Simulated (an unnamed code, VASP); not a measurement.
# Cross-check of Si113Ge28 (amorphous Si0.8Ge0.2) between VASP and the unnamed code

One calculation is typed for both programs; each brings its own data sets. How far apart do they land? Of the first pair: The structure shown is the start of the unnamed-code relaxation below; VASP solves that cell, so the two are compared at the walk's first step.

Main program and level: unnamed code; plane waves, with VASP 6.6.1 beside it; LDA.

**1. Starting point**

The cell holds 141 atoms: 113 Si and 28 Ge. Cell: a = 13.630 Å, b = 13.419 Å, c = 13.897 Å, α = 90.1°, β = 89.8°, γ = 90.9°. As first built, before any earlier steps moved the atoms or strained the cell (in the runner's words): 141 atoms (113 Si, 28 Ge) placed at random at 2.91 g/cm^3, melted at 3500 K for 10 ps at fixed volume with the Tersoff potential (Tersoff, Phys. Rev. B 39, 5566 (1989)). Quenched from 3500 K to 300 K at 10 K/ps and fixed volume, held 5 ps, then minimised at fixed cell.

**2. The unnamed code: relaxation, LDA**

The unnamed code runs on its default PAW (the set named soft_2) files.

The two programs are compared at the cell with which this relaxation starts, whose forces are those of its first step.

input.yaml reads:

```yaml
crystal:
  lattice:
    - [13.62911, -0.10497, 0.02779]
    - [-0.10497, 13.41845, -0.01574]
    - [0.02779, -0.01574, 13.89707]
  atoms:
    - { symbol: Si, position: [0.07684, 0.12939, 0.39625] }
    - { symbol: Si, position: [0.1104, 0.64914, 0.41799] }
    - { symbol: Si, position: [0.57225, 0.59474, 0.59647] }
    - { symbol: Si, position: [0.05423, 0.28333, 0.33204] }
    - { symbol: Si, position: [0.7543, 0.93128, 0.21093] }
    - { symbol: Si, position: [0.44151, 0.84378, 0.987] }
    - { symbol: Si, position: [0.90272, 0.33261, 0.28806] }
    - { symbol: Si, position: [0.09081, 0.09523, 0.70262] }
    - { symbol: Si, position: [0.30396, 0.08077, 0.95944] }
    - { symbol: Si, position: [0.16827, 0.32718, 0.22552] }
    - { symbol: Si, position: [0.34493, 0.09221, 0.80269] }
    - { symbol: Si, position: [0.4285, 0.62803, 0.38408] }
    - { symbol: Si, position: [0.83558, 0.35987, 0.55223] }
    - { symbol: Si, position: [0.31913, 0.37556, 0.97446] }
    - { symbol: Si, position: [0.1401, 0.05258, 0.96263] }
    - { symbol: Si, position: [0.169, 0.92479, 0.18445] }
    - { symbol: Si, position: [0.60354, 0.77862, 0.60888] }
    - { symbol: Si, position: [0.71711, 0.05688, 0.31254] }
    - { symbol: Si, position: [0.23095, 0.75613, 0.5573] }
    - { symbol: Si, position: [0.65517, 0.19767, 0.24187] }
    - { symbol: Si, position: [0.11786, 0.82317, 0.43412] }
    - { symbol: Si, position: [0.17422, 0.80855, 0.06898] }
    - { symbol: Si, position: [0.88901, 0.10458, 0.87649] }
    - { symbol: Si, position: [0.96104, 0.71708, 0.61833] }
    - { symbol: Si, position: [0.46385, 0.20801, 0.28469] }
    - { symbol: Si, position: [0.44653, 0.2842, 0.64374] }
    - { symbol: Si, position: [0.527, 0.49366, 0.34923] }
    - { symbol: Si, position: [0.96238, 0.98507, 0.6468] }
    - { symbol: Si, position: [0.2652, 0.57786, 0.21852] }
    - { symbol: Si, position: [0.61088, 0.93461, 0.54122] }
[... 105 atom lines left out ...]
    - { symbol: Ge, position: [0.26603, 0.50473, 0.72516] }
    - { symbol: Ge, position: [0.23745, 0.67821, 0.88276] }
    - { symbol: Ge, position: [0.70593, 0.99043, 0.77331] }
    - { symbol: Ge, position: [0.68624, 0.29137, 0.59623] }
    - { symbol: Ge, position: [0.07698, 0.6667, 0.06322] }
    - { symbol: Ge, position: [0.68575, 0.34857, 0.00377] }
kpoints:
  mp_grid: { grid: [1, 1, 1] }
hamiltonian:
  xc: lda
scf:
  occupations: { method: fermi_dirac, width: 0.025 }
output:
  forces: true
  eigenvalues: true
  stress: true
relax:
  f_tol: 0.05
  max_steps: 70
```

Command:

```bash
dft run input.yaml --threads 8 --pin off --max-ram 15872MiB --backend cpu --events-out ev --progress --plain --runs-dir out
```

Numbers of over 12 decimals in the logs are rounded to 6 here.

What it wrote:

```text
Warning: output.stress: scf.convergence.dr2_threshold = 1e-7 eV (the SCF's general default) is looser than the 1.08e-8 eV advised for a printed stress (1e-10 eV for each atom of the cell: 141, of which 108 are counted). What an SCF threshold leaves in a stress goes as its square root, and in the free energy as the threshold itself, and one threshold admits the most on a small cell: [figures from the program's tests c [...]
Engine: dft, aarch64-unknown-linux-gnu
Pseudopotentials: kind: paw
Pseudopotential: Si, paw, valence charge 4, recommended cutoff 420 eV (normal), Si.paw
Pseudopotential: Ge, paw, valence charge 14, recommended cutoff 420 eV (normal), Ge.paw
Functional definition: SPW92
  exchange = slater_x
  correlation = pw_c
Crystal: 141 atoms, lattice volume = 2541.351 Å³
Basis set: ecut = 420 eV, 49717 PW (Γ)
Bands: 563, of which v1, the nominal top of the filled ones, is band 422 counted from 1 (421 counted from 0)
Symmetry: 1 space group operations
Space group: P1 (ITA 1), of the structure as read, at distance tolerance 1.4e-4 Å
k-points: 1
Non-local potential: Si, projectors of the file, l = 0: 2, l = 1: 2, l = 2: 2
Non-local potential: Ge, projectors of the file, l = 0: 2, l = 1: 2, l = 2: 3, l = 3: 1
PAW form: soft (Blöchl's): semilocal exchange-correlation on the pseudo side does not see the compensation charge
PAW frozen core: Si, regenerated for the run's functional, and the local potential with it (the file was generated under x = pbe(κ = 0.804, μ = 0.219515), c = pbe(β = 0.066725))
PAW frozen core: Ge, regenerated for the run's functional, and the local potential with it (the file was generated under x = pbe(κ = 0.804, μ = 0.219515), c = pbe(β = 0.066725))
PAW one-centre angular grid: Si, 110 points (default); XC on 64 Gauss nodes
PAW one-centre angular grid: Ge, 590 points (default); XC on 64 Gauss nodes
Initial density: superposition of atomic densities (neutral atoms: chi_scale 0, normalization atom), corrected by the library's trained network
Initial wavefunctions: pseudopotential atomic-orbital guess
Functional: x = slater, c = lda
SCF iter   1: F=—  HF=-186777.830090 eV  |F-HF|=—  |Δ(HF+E_count)|=         —  Δρ=5.46e-3  dr2=1.29e0  ethr=1.77e-3  ⟨swp⟩=6.0  Hψ=2352  notcnv=0  defer=51
preconditioner: auto → Resta (q_TF=auto, 2.270 Å⁻¹)  ε∞=5.6  [insulator: Δε(μ)=0.301 eV  Ē_g=8.155 eV  σ=0.025 eV  W_gap=1.00  n_scr=480 (ndim 8)  ℏωp=17.5 eV  f_vac=0.002  D(μ)=0.40/eV (n_scr^D=0)  ε∞_Penn≈5.6]
SCF iter   2: F=—  HF=-186777.557612 eV  |F-HF|=—  |Δ(HF+E_count)|=   2.72e-1  Δρ=2.92e-3  dr2=3.02e-1  ethr=1.53e-4  ⟨swp⟩=2.0  Hψ=661  notcnv=0  defer=108
SCF iter   3: F=—  HF=-186777.472036 eV  |F-HF|=—  |Δ(HF+E_count)|=   8.56e-2  Δρ=4.55e-4  dr2=6.72e-3  ethr=3.58e-5  ⟨swp⟩=2.0  Hψ=638  notcnv=0  defer=125
SCF iter   4: F=—  HF=-186777.470338 eV  |F-HF|=—  |Δ(HF+E_count)|=   1.70e-3  Δρ=1.78e-4  dr2=8.16e-4  ethr=7.96e-7  ⟨swp⟩=2.0  Hψ=985  notcnv=0  defer=125
SCF iter   5: F=—  HF=-186777.469970 eV  |F-HF|=—  |Δ(HF+E_count)|=   3.67e-4  Δρ=6.08e-5  dr2=1.24e-4  ethr=9.67e-8  ⟨swp⟩=2.0  Hψ=860  notcnv=0  defer=125
SCF iter   6: F=-186777.469948 eV  HF=-186777.469948 eV  |F-HF|=1.98e-7  |Δ(HF+E_count)|=   2.25e-5  Δρ=1.84e-5  dr2=1.57e-5  ethr=7.41e-9  ⟨swp⟩=12.0  Hψ=2871  notcnv=0
SCF 1 converged in 6 iterations: F = -186777.469948 eV  dr2 = 1.57e-5
  greatest PAW one-centre occupation: 0.998 electrons in one spin orbital (limit 2), on the Ge atom at site 125 (counted from 0), in its partial waves of l = 2
relax step   1: F+E_penalty+E_count = -186777.46994775 eV  Δ(F+E_penalty+E_count) = +0.000e0 eV  max|allowed force component| = 9.628e-1 eV/Å  Δτ_max = 0.0000 Å  (6 SCF iters, dr2 threshold 6.25e-5 eV, accepted)
Initial density: handed on by an earlier stage of this run
Initial wavefunctions: those handed on with the density
iter 1 solved again at ethr=6.35e-5 eV; its pass at ethr=3.10e-3 eV (dr2=5.36e-1 eV) is discarded
[...]
- { symbol: Si, position: [0.174660, 0.412483, 0.982003] }
    - { symbol: Si, position: [0.833781, 0.096291, 0.561868] }
    - { symbol: Si, position: [0.477034, 0.885855, 0.837394] }
    - { symbol: Si, position: [0.580242, 0.782230, 0.060066] }
    - { symbol: Si, position: [0.799075, 0.793426, 0.304306] }
    - { symbol: Si, position: [0.526858, 0.971879, 0.404686] }
    - { symbol: Si, position: [0.864121, 0.497120, 0.841604] }
    - { symbol: Si, position: [0.527477, 0.664157, 0.171283] }
    - { symbol: Si, position: [0.269966, 0.681709, 0.342183] }
    - { symbol: Si, position: [0.409245, 0.648390, 0.552080] }
    - { symbol: Si, position: [0.747607, 0.981056, 0.470881] }
    - { symbol: Si, position: [0.055298, 0.358160, 0.708932] }
    - { symbol: Si, position: [0.668019, 0.352817, 0.320489] }
    - { symbol: Si, position: [0.836120, 0.617130, 0.595724] }
    - { symbol: Si, position: [0.782082, 0.608114, 0.077667] }
    - { symbol: Si, position: [0.281879, 0.430509, 0.307766] }
    - { symbol: Si, position: [0.380081, 0.613197, 0.108513] }
    - { symbol: Si, position: [0.014245, 0.569363, 0.825516] }
    - { symbol: Si, position: [0.765858, 0.071869, 0.988602] }
    - { symbol: Si, position: [0.838825, 0.121475, 0.391406] }
    - { symbol: Si, position: [0.326954, 0.108691, 0.292474] }
    - { symbol: Si, position: [0.529239, 0.349377, 0.767858] }
    - { symbol: Si, position: [0.365770, 0.368567, 0.824515] }
    - { symbol: Si, position: [0.073060, 0.375557, 0.461784] }
[...]
- { symbol: Si, position: [0.491005, 0.048962, 0.791568] }
    - { symbol: Si, position: [0.080022, 0.397869, 0.119819] }
    - { symbol: Si, position: [0.147543, 0.797511, 0.815569] }
    - { symbol: Si, position: [0.120557, 0.073289, 0.128355] }
    - { symbol: Si, position: [0.660547, 0.666310, 0.972343] }
    - { symbol: Si, position: [0.616863, 0.091057, 0.899029] }
    - { symbol: Si, position: [0.615591, 0.927379, 0.140036] }
    - { symbol: Si, position: [0.889528, 0.238180, 0.121431] }
    - { symbol: Ge, position: [0.425016, 0.350485, 0.358750] }
    - { symbol: Ge, position: [0.627204, 0.833297, 0.777010] }
    - { symbol: Ge, position: [0.121925, 0.636932, 0.590254] }
    - { symbol: Ge, position: [0.578016, 0.057405, 0.646259] }
    - { symbol: Ge, position: [0.949161, 0.00878509, 0.314838] }
    - { symbol: Ge, position: [0.993934, 0.733001, 0.783980] }
    - { symbol: Ge, position: [0.245174, 0.185230, 0.167776] }
    - { symbol: Ge, position: [0.547120, 0.067879, 0.057766] }
    - { symbol: Ge, position: [0.886747, 0.368870, 0.731938] }
    - { symbol: Ge, position: [0.524526, 0.742732, 0.321752] }
    - { symbol: Ge, position: [0.194029, 0.497434, 0.446367] }
    - { symbol: Ge, position: [0.526705, 0.580621, 0.887962] }
    - { symbol: Ge, position: [-0.010274, 0.179800, 0.532166] }
    - { symbol: Ge, position: [0.796096, 0.224894, 0.781876] }
    - { symbol: Ge, position: [0.380200, 0.801536, 0.728278] }
    - { symbol: Ge, position: [0.319654, 0.499801, 0.567478] }
    - { symbol: Ge, position: [0.962712, 0.340960, 0.00336679] }
    - { symbol: Ge, position: [0.644274, 0.263206, 0.864308] }
    - { symbol: Ge, position: [0.827736, 0.457853, 1.001626] }
    - { symbol: Ge, position: [0.750584, 0.745299, 0.516618] }
    - { symbol: Ge, position: [0.994741, 0.595787, 0.313159] }
    - { symbol: Ge, position: [0.084405, 0.315706, 0.871697] }
    - { symbol: Ge, position: [0.294672, 0.499294, 0.737912] }
    - { symbol: Ge, position: [0.252739, 0.677016, 0.880204] }
    - { symbol: Ge, position: [0.702159, 0.996663, 0.774845] }
    - { symbol: Ge, position: [0.624413, 0.333174, 0.593487] }
    - { symbol: Ge, position: [0.076257, 0.660582, 0.064401] }
    - { symbol: Ge, position: [0.688198, 0.347578, 0.00875149] }
```

It took 15 min on 8 threads of Arm Neoverse V1, shared host; peak memory 3.6 GiB.

**3. VASP: single point, LDA, start cell, pair 1**

The same cell, functional (in two slightly different forms), mesh and smearing now go to VASP, with its own data sets.

Lines of VASP's logs that name or quote its potential files are left out.

INCAR reads:

```
SYSTEM = Si113Ge28
PREC = Accurate
ENCUT = 410
EDIFF = 1E-06
NELM = 120
ISMEAR = -1
SIGMA = 0.025
LREAL = Auto
ALGO = Normal
GGA = CA
NBANDS = 520
LORBIT = 11
LWAVE = .FALSE.
LCHARG = .FALSE.
ISIF = 2
LASPH = .TRUE.
GGA_COMPAT = .FALSE.
EFERMI = MIDGAP
```

POSCAR reads:

```
Si113Ge28
1.0
   13.6291100000     -0.1049700000      0.0277900000
   -0.1049700000     13.4184500000     -0.0157400000
    0.0277900000     -0.0157400000     13.8970700000
Si Ge
113 28
Direct
    0.0768406907      0.1293892311      0.3962490787
    0.1103978451      0.6491411183      0.4179909524
    0.5722496747      0.5947376527      0.5964680578
    0.0542305096      0.2833277205      0.3320377974
    0.7542968296      0.9312773504      0.2109290949
    0.4415066385      0.8437770634      0.9870002512
    0.9027228357      0.3326086719      0.2880570216
    0.0908107779      0.0952264728      0.7026211448
    0.3039608274      0.0807700126      0.9594413965
    0.1682704589      0.3271773597      0.2255204540
    0.3449288090      0.0922119580      0.8026919232
    0.4284983410      0.6280326624      0.3840793250
    0.8355812812      0.3598704043      0.5522274520
    0.3191288582      0.3755602891      0.9744602803
    0.1401021759      0.0525812086      0.9626298341
    0.1690021734      0.9247896331      0.1844532422
    0.6035398213      0.7786173057      0.6088825245
    0.7171110136      0.0568765018      0.3125383064
    0.2309529883      0.7561316761      0.5573033257
    0.6551731893      0.1976666892      0.2418714168
    0.1178612762      0.8231729395      0.4341189457
    0.1742194830      0.8085489401      0.0689774896
    0.8890103770      0.1045810335      0.8764898289
    0.9610377032      0.7170807841      0.6183303109
    0.4638471049      0.2080099476      0.2846919362
    0.4465326691      0.2841986192      0.6437374312
    0.5269980360      0.4936573009      0.3492264837
    0.9623833158      0.9850692180      0.6468025531
    0.2652033154      0.5778594353      0.2185227179
    0.6108811054      0.9346118926      0.5412172786
[... 105 atom lines left out ...]
    0.2660283582      0.5047333307      0.7251565671
    0.2374520237      0.6782094787      0.8827599073
    0.7059283688      0.9904328169      0.7733120480
    0.6862381939      0.2913689021      0.5962275204
    0.0769768980      0.6666996059      0.0632186975
    0.6857516260      0.3485680336      0.0037726962
```

KPOINTS reads:

```
Automatic mesh
0
Gamma
1 1 1
0 0 0
```

Potentials, in the order of the species: Si and Ge_d (LDA family, release 64).

Command:

```bash
export OMP_NUM_THREADS=3
mpirun -np 1 vasp_gam
```

What it wrote:

```text
[banner, memory and clock lines left out]
running    1 mpi-ranks, on    1 nodes
[...]
Offloading initialized ...    1 GPUs detected
[...]
LDA part: xc-table for (Slater(with rela. corr.)+CA(PZ))
 , standard interpolation
 POSCAR, INCAR and KPOINTS ok, starting setup
[...]
entering main loop
       N       E                     dE             d eps       ncg     rms          rms(c)
DAV:   1     0.151037826447E+05    0.15104E+05   -0.25345E+05  1168   0.264E+03
DAV:   2     0.258196568838E+04   -0.12522E+05   -0.12109E+05  1040   0.707E+02
DAV:   3    -0.352653176996E+03   -0.29346E+04   -0.27257E+04  1216   0.231E+02
DAV:   4    -0.779507361732E+03   -0.42685E+03   -0.40791E+03  1320   0.899E+01
[...]
DAV:  15    -0.778845414934E+03   -0.53879E-05   -0.22382E-04  1440   0.356E-02    0.272E-02
DAV:  16    -0.778845414392E+03    0.54145E-06   -0.27406E-05  1232   0.172E-02    0.111E-02
DAV:  17    -0.778845414745E+03   -0.35248E-06   -0.75292E-06   824   0.131E-02
   1 F= -.77884541E+03 E0= -.77884361E+03  d E =-.360199E-02
```

Parts of OUTCAR (step 3):

```text
  FREE ENERGIE OF THE ION-ELECTRON SYSTEM (eV)
  ---------------------------------------------------
  free  energy   TOTEN  =      -778.8454147449 eV

  energy  without entropy=     -778.8418127509  energy(sigma->0) =     -778.84361375
```

The run ends at a pressure of 11.49 GPa, with forces up to 1.1 eV/Å.

**4. Comparison**

Known differences besides the potentials themselves: the two LDA forms differ slightly; the cutoff is 420 eV in the unnamed code and 410 eV in VASP (PREC = Accurate, projectors in real space); VASP's log shows a relativistic correction to its local exchange, the unnamed code's none. Total energies have different zeros and are not compared.

Forces on 9 of the 141 atoms, those with the largest forces and the largest differences (eV/Å; atoms numbered as in POSCAR):

| atom | unnamed code x, y, z | VASP x, y, z |
| --- | --- | --- |
| Si18 | -0.562, 0.065, -0.187 | -0.568, 0.066, -0.188 |
| Si26 | 0.421, 0.355, 0.282 | 0.426, 0.360, 0.289 |
| Si48 | 0.109, 0.963, -0.472 | 0.113, 0.967, -0.477 |
| Si61 | 0.547, 0.082, -0.198 | 0.554, 0.084, -0.204 |
| Si110 | -0.365, -0.511, -0.104 | -0.366, -0.515, -0.104 |
| Ge122 | -0.074, 0.079, -0.235 | -0.073, 0.090, -0.244 |
| Ge123 | 0.107, 0.451, 0.400 | 0.108, 0.459, 0.409 |
| Ge125 | 0.563, 0.182, 0.219 | 0.577, 0.185, 0.225 |
| Ge131 | -0.470, 0.260, 0.051 | -0.488, 0.265, 0.047 |

The forces differ by 4.2 meV/Å r.m.s., which is 2.0 % of the r.m.s. force of 0.213 eV/Å (both taken over all components).

**5. The unnamed code: relaxation, LDA**

This run makes the geometry at which the two programs are then compared.

The structure compared here is the end of the unnamed-code relaxation.

This is the run of step 2 again, met here at its other cell.

**6. VASP: single point, LDA, relaxed atoms in a fixed cell, pair 2**

The same cell, functional (in two slightly different forms), mesh and smearing now go to VASP, with its own data sets.

INCAR: that of step 3 with these lines changed.

```diff
@@ -2,3 +2,3 @@
 PREC = Accurate
-ENCUT = 410
+ENCUT = 500
 EDIFF = 1E-06
```

POSCAR reads:

```
Si113Ge28
1.0
   13.6291100000     -0.1049700000      0.0277900000
   -0.1049700000     13.4184500000     -0.0157400000
    0.0277900000     -0.0157400000     13.8970700000
Si Ge
113 28
Direct
    0.0641400000      0.1100300000      0.3937700000
    0.1103300000      0.6582900000      0.4197300000
    0.5587600000      0.5974700000      0.6134500000
    0.0552000000      0.2713100000      0.3314500000
    0.7641500000      0.9302300000      0.2133900000
    0.4421900000      0.8435200000      0.9914400000
    0.9377700000      0.3464100000      0.2395200000
    0.0853700000      0.0859400000      0.7060500000
    0.3042000000      0.0778700000      0.9562700000
    0.1768600000      0.3226500000      0.2314200000
    0.3310900000      0.0863300000      0.7957400000
    0.4197200000      0.6260400000      0.3911300000
    0.7928000000      0.3809600000      0.5942100000
    0.3330300000      0.3752600000      0.9831100000
    0.1392200000      0.0530000000      0.9681700000
    0.1704100000      0.9219400000      0.1903400000
    0.6151500000      0.7671100000      0.6213000000
    0.6996100000      0.0444400000      0.3202000000
    0.2555200000      0.7469100000      0.5373300000
    0.6723200000      0.1975400000      0.2476100000
    0.1155300000      0.8354600000      0.4325700000
    0.1728800000      0.8054400000      0.0724700000
    0.8877500000      0.1158900000      0.8778200000
    0.9733800000      0.7164400000      0.6203700000
    0.4704500000      0.2005300000      0.2862900000
    0.4277000000      0.2703300000      0.6550700000
    0.5224500000      0.4924700000      0.3594700000
    0.9518900000      0.0006700000      0.6413300000
    0.2620000000      0.5694100000      0.2166800000
    0.6082600000      0.9253700000      0.5429400000
[... 105 atom lines left out ...]
    0.2946700000      0.4992900000      0.7379100000
    0.2527400000      0.6770200000      0.8802000000
    0.7021600000      0.9966600000      0.7748400000
    0.6244100000      0.3331700000      0.5934900000
    0.0762600000      0.6605800000      0.0644000000
    0.6882000000      0.3475800000      0.0087500000
```

KPOINTS is that of step 3.

What it wrote:

```text
[... set-up lines as in an earlier step ...]
 entering main loop
       N       E                     dE             d eps       ncg     rms          rms(c)
DAV:   1     0.167625225039E+05    0.16763E+05   -0.28051E+05  1208   0.295E+03
DAV:   2     0.298296880815E+04   -0.13780E+05   -0.13274E+05  1040   0.828E+02
DAV:   3    -0.273440054272E+03   -0.32564E+04   -0.30535E+04  1208   0.253E+02
DAV:   4    -0.772184884724E+03   -0.49874E+03   -0.47067E+03  1336   0.983E+01
[...]
DAV:  15    -0.782254353763E+03   -0.51564E-05   -0.15521E-04  1488   0.248E-02    0.219E-02
DAV:  16    -0.782254354097E+03   -0.33422E-06   -0.17490E-05  1184   0.145E-02    0.894E-03
DAV:  17    -0.782254354052E+03    0.44522E-07   -0.19772E-06   776   0.757E-03
   1 F= -.78225435E+03 E0= -.78225132E+03  d E =-.606876E-02
```

OUTCAR, selected parts (step 6):

```text
  FREE ENERGIE OF THE ION-ELECTRON SYSTEM (eV)
  ---------------------------------------------------
  free  energy   TOTEN  =      -782.2543540522 eV

  energy  without entropy=     -782.2482852886  energy(sigma->0) =     -782.25131967

[... 2 further parts left out ...]
[key lines of the parts left out:]
E-fermi :   7.0266
```

The run ends at a pressure of 7.85 GPa, with forces up to 0.030 eV/Å.

**7. Side by side**

What differs besides the data sets and the points named for the pairs above, as far as they apply: the cutoff is 420 eV in the unnamed code and 500 eV in VASP (PREC = Accurate, projectors in real space). Total energies have different zeros and are not compared.

Both answers:

| quantity | unnamed code | VASP | difference |
| --- | --- | --- | --- |
| pressure (GPa) | 7.78 | 7.85 | -0.07 |
| gap on the k mesh (eV) | 0.229 | 0.229 | 0.000 |

The largest component of a force difference here is 13 meV/Å. A gap on the mesh is an upper bound, since the band edges may lie between its points.

**8. Outcome**

```
r.m.s. force difference (single point, LDA, start cell, pair 1)                            : 2.0 % of the r.m.s. force
difference in gap on the k mesh (single point, LDA, relaxed atoms in a fixed cell, pair 2) : 3.2e-4 eV
```

In words: The r.m.s. force difference is 2.0 % of the r.m.s. force (single point, LDA, start cell, pair 1), within the 3 % picked in this series as the mark of a large difference. How closely two codes agree says nothing of how well the functional describes the real material.

[Lines on the potential files, build, host, timing and source positions are cut from VASP's logs without a mark.]

[Logs are printed without paths, hosts, clocks, repeated set-up lines and the standing remarks that a program may print on its own settings, such as how far it seeks lower states.]

[Hosts, paths, dates, database ids (printed as entryN), source tags and the programs' standing remarks are cut or masked in the printed files.]

[VASP runs that did not converge can be left out without a line of their own.]
